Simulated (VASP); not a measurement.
# LaAl2Ge2 under changes of volume

One of the cells (22.877 Å³/atom); the others are scaled copies at fixed shape and fractional positions:

```
CELL_PARAMETERS angstrom
4.32546 0.00000 0.00000
-2.16273 3.74596 0.00000
0.00000 0.00000 7.05945
ATOMIC_POSITIONS crystal
La 0.00000 0.00000 0.00000
Ge 0.66667 0.33333 0.72808
Ge 0.33333 0.66667 0.27192
Al 0.66667 0.33333 0.36130
Al 0.33333 0.66667 0.63870
```

- Program: VASP 6.6.1
- Functional: PBE
- Potentials or basis: VASP PAW PBE potentials, release 64 (La, Ge_d, Al)
- Cutoff: 520 eV
- k mesh: 7 × 7 × 4
- Occupations: fermi-dirac, width 0.05 eV
- Spin: no spin polarisation

| volume (Å³/atom) | energy over the lowest point (meV/atom) | pressure (GPa) | largest force (eV/Å) |
| --- | --- | --- | --- |
| 21.083 | 32.16 | 6.4 | 0.313 |
| 21.531 | 16.91 | 4.5 | 0.257 |
| 21.980 | 6.81 | 2.7 | 0.205 |
| 22.877 | 0.00 | -0.2 | 0.112 |
| 23.325 | 2.41 | -1.5 | 0.072 |
| 23.774 | ? | ? | ? |

Problem. What does the run at 23.774 Å³/atom give?

Solution. Energy over the lowest point 8.20 meV/atom; pressure -2.6 GPa; largest force 0.034 eV/Å.

Worked out: A Birch-Murnaghan fit of order 3 (a polynomial in V^(-2/3)) to the other rows has its minimum at 22.80 Å³/atom with B0 = V·E''(V) = 69 GPa and B' = 4.4 at fixed shape and positions, which overstates the stiffness. It gives 8.17 meV/atom at 23.774 Å³/atom, against the run's 8.20, and -dE/dV = -2.6 GPa, against -2.6.

Energies are extrapolated to zero smearing.

Time and hardware: 6 timed runs behind this (PBE equation of state; inputs of 5 atoms) took 74 to 97 s of wall time each (median 79 s), on one MPI rank of Intel Xeon Platinum 8488C (Sapphire Rapids). Launch command: `mpirun -np 1 vasp_std > vasp.out`. The hosts were shared with other jobs, which can slow a run.
